How fast do the two sublattices of hexagonal ruthenium slide against each other in the basal plane? This shear motion is the crystal's only Raman-active optical mode, of symmetry E2g. It was measured by micro-Raman spectroscopy in "A Platform for Addressing Individual Magnetite Islands Grown Epitaxially on Ru(0001) and Manipulating Their Magnetic Domains" (2023, arXiv:2309.14376), on a sputtered epitaxial film about 10 nm thick, patterned into stripes.

A zone-centre phonon needs only the two-atom cell, treated here with VASP 6.6.1. LDA usually makes metals too compact and stiff; PBEsol, at similar expected cost, should give a better cell and hence a better frequency.

In the PBEsol run, the first step relaxes the cell and the second displaces atoms by 0.015 Å (`IBRION = 6`, `POTIM`). The dense mesh serves the metal's Fermi surface. Modes 2 and 3 of the output are the degenerate E2g pair; mode 1 is silent.

Input:

```
=== INCAR.step1 ===
PREC = Accurate
ENCUT = 600
EDIFF = 1E-8
ISMEAR = 1
SIGMA = 0.2
LREAL = False
LASPH = True
NELM = 80
ALGO = Normal
ISIF = 3
LWAVE = False
LCHARG = False
GGA = PS
KPAR = 2
IBRION = 2
NSW = 40
EDIFFG = -0.002
=== INCAR.step2 ===
PREC = Accurate
ENCUT = 600
EDIFF = 1E-8
ISMEAR = 1
SIGMA = 0.2
LREAL = False
LASPH = True
NELM = 80
ALGO = Normal
ISIF = 2
LWAVE = False
LCHARG = False
GGA = PS
KPAR = 2
IBRION = 6
NFREE = 2
POTIM = 0.015
NSW = 1
=== KPOINTS ===
Automatic mesh
0
Gamma
  30 30 16
=== POSCAR at the start ===
Ru
1.0
    2.6879024125      0.0000000000      0.0000000000
   -1.3439512063      2.3277917721     -0.0000000000
    0.0000000000     -0.0000000000      4.2552087679
  Ru
     2
Direct
     0.3333333332999970    0.6666666667000030    0.2500000000000000
     0.6666666667000030    0.3333333332999970    0.7500000000000000
=== PAW datasets ===
Ru_pv (PBE set)
[the cell comes from an earlier relaxation]
```

Launched with:

```
cp INCAR.step1 INCAR
mpirun -np 2 vasp_std > vasp.out
cp CONTCAR POSCAR
cp INCAR.step2 INCAR
mpirun -np 2 vasp_std > vasp.out
```

What it prints ([...] marks what is left out):

```
--- OSZICAR ---
[last line of the first step]
   3 F= -.20343310E+02 E0= -.20343679E+02  d E =-.285441E-03
--- OUTCAR ---
 The point group associated with its full space group is D_6h.
 Subroutine INISYM returns: Found 24 space group operations
 Found    819 irreducible k-points:
   k-points           NKPTS =    819   k-points in BZ     NKDIM =    819   number of bands    NBANDS=     18
[...]
   1 f  =    8.052080 THz    50.592709 2PiTHz  268.588470 cm-1    33.300711 meV
   2 f  =    6.120849 THz    38.458432 2PiTHz  204.169562 cm-1    25.313788 meV
   3 f  =    6.120849 THz    38.458432 2PiTHz  204.169562 cm-1    25.313788 meV
   4 f  =    0.000000 THz     0.000000 2PiTHz    0.000001 cm-1     0.000000 meV
   5 f  =    0.000000 THz     0.000000 2PiTHz    0.000001 cm-1     0.000000 meV
   6 f/i=    0.000000 THz     0.000001 2PiTHz    0.000003 cm-1     0.000000 meV
```

It took 14 min of wall time (27 min of CPU time) on 2 MPI ranks of Intel Xeon Platinum 8559C (Emerald Rapids), shared host; peak memory 3 GiB.

The LDA run changes the functional, the dataset, the starting cell and the electronic minimiser.

The input, as changes against the previous one (- removed, + added):

```diff
-INCAR.step1: ALGO = Normal
+INCAR.step1: ALGO = Fast
-INCAR.step1: GGA = PS
+INCAR.step1: GGA = CA
-INCAR.step2: ALGO = Normal
+INCAR.step2: ALGO = Fast
-INCAR.step2: GGA = PS
+INCAR.step2: GGA = CA
-POSCAR: 2.68790 0.00000 0.00000
-POSCAR: -1.34395 2.32779 -0.00000
-POSCAR: 0.00000 -0.00000 4.25521
+POSCAR: 2.67454 0.00000 0.00000
+POSCAR: -1.33727 2.31622 0.00000
+POSCAR: -0.00000 0.00000 4.23509
-PAW: Ru_pv (PBE set)
+PAW: Ru_pv (LDA set)
```

Command:

```
cp INCAR.step1 INCAR
mpirun -np 2 vasp_std > vasp.out
cp CONTCAR POSCAR
cp INCAR.step2 INCAR
mpirun -np 2 vasp_std > vasp.out
```

Printed output ([...] marks what is left out):

```
--- OSZICAR ---
[last line of the first step]
   5 F= -.21391203E+02 E0= -.21391558E+02  d E =-.516679E-05
--- OUTCAR ---
 The point group associated with its full space group is D_6h.
 Subroutine INISYM returns: Found 24 space group operations
 Found    819 irreducible k-points:
   k-points           NKPTS =    819   k-points in BZ     NKDIM =    819   number of bands    NBANDS=     18
[...]
   1 f  =    8.241882 THz    51.785271 2PiTHz  274.919587 cm-1    34.085669 meV
   2 f  =    6.220483 THz    39.084447 2PiTHz  207.492978 cm-1    25.725839 meV
   3 f  =    6.220483 THz    39.084447 2PiTHz  207.492978 cm-1    25.725839 meV
   4 f  =    0.000000 THz     0.000000 2PiTHz    0.000002 cm-1     0.000000 meV
   5 f/i=    0.000000 THz     0.000000 2PiTHz    0.000001 cm-1     0.000000 meV
   6 f/i=    0.000000 THz     0.000001 2PiTHz    0.000005 cm-1     0.000001 meV
```

The run used 32 min of wall time (65 min of CPU time) on 2 MPI ranks of Intel Xeon Platinum 8488C (Sapphire Rapids), shared host; peak memory 2.9 GiB.

The harmonic frequencies, each in its own relaxed cell, are these.

| quantity | level | computed | CPU time in min (processor) |
| --- | --- | --- | --- |
| E2g Raman shear phonon (computed harmonic) (cm⁻¹) | LDA | 207.5 | 65 (Xeon 8488C) |
|  | PBEsol | 204.2 | 27 (Xeon 8559C) |

Both cells are too small: by 1.9 % in volume for PBEsol and 3.4 % for LDA, against a database entry that matches the usual room-temperature cell (recalled as $a = 2.71$, $c = 4.28$ Å). With a Grüneisen parameter of 1 to 2, restoring the volume lowers the PBEsol value by roughly 4 to 8 cm⁻¹. The usual cell already contains thermal expansion, so only the remaining anharmonicity is added, perhaps 0 to 4 cm⁻¹ downwards if the film was at room temperature. The same steps bring LDA to nearly the same place.

Film strain, the missing spin–orbit coupling and the electrons' delayed response to the vibration, which static displacements ignore, could each shift the line by an amount these runs do not fix. They are counted only in the width of the error bar. The estimate is $196 \pm 8$ cm⁻¹.

The paper reports this for the Ru stripe, away from any magnetite island. It states neither an error nor the temperature of the measurement.

| quantity, as the paper describes it | measured | unit | conditions | method | source |
| --- | --- | --- | --- | --- | --- |
| Raman mode: E2g transverse optical phonon, shear motion of the two sublattices | 192 | cm⁻¹ | – | micro-Raman spectroscopy | this paper |

The estimate of $196 \pm 8$ cm⁻¹ holds, with its centre 4 cm⁻¹ too high. The uncorrected harmonic values miss by more.

| computed − measured | unit | LDA | PBEsol |
| --- | --- | --- | --- |
| E2g Raman shear phonon (computed harmonic) | cm⁻¹ | +15.5 (+8.1 %) | +12.2 (+6.3 %) |

The assignment looks safe: the only other optical mode is silent and is computed near 270 cm⁻¹. A scale error of 12 cm⁻¹ is unlikely too, since the sapphire peak in the same set of spectra lies near 420 cm⁻¹, its usual place. Nor does the film seem unusual, because bulk ruthenium is recalled at about 190 cm⁻¹. Strain or the two-layer FeO film that covers the metal is therefore a poor candidate for most of the miss.

The compressed cells probably explain part of it, since they act with the right sign at both levels. But the allowance for volume and anharmonicity together was 4 to 12 cm⁻¹ for PBEsol, and the measurement needs all of it. The two runs hint at less: they differ by 3.3 cm⁻¹ for about 1.5 % in volume, which corresponds to a Grüneisen parameter near 1, although the functional changes as well. On that reading some 4 to 8 cm⁻¹ stay unexplained at either level. Stronger anharmonicity, laser heating or the functionals themselves might supply them; nothing here decides between these. The electrons' delayed response is a less likely source, because it usually raises such a line above its static value and would then widen the gap.

PBEsol comes closer, as expected, but its lead over LDA is smaller than the uncertainty of the corrections and may merely reflect its larger cell. A PBEsol phonon run at the measured lattice constants of bulk ruthenium (the paper gives none for its film) would show how much of the miss is geometry.

Results with PBE are not shown here.

Results with r2SCAN are not shown here.
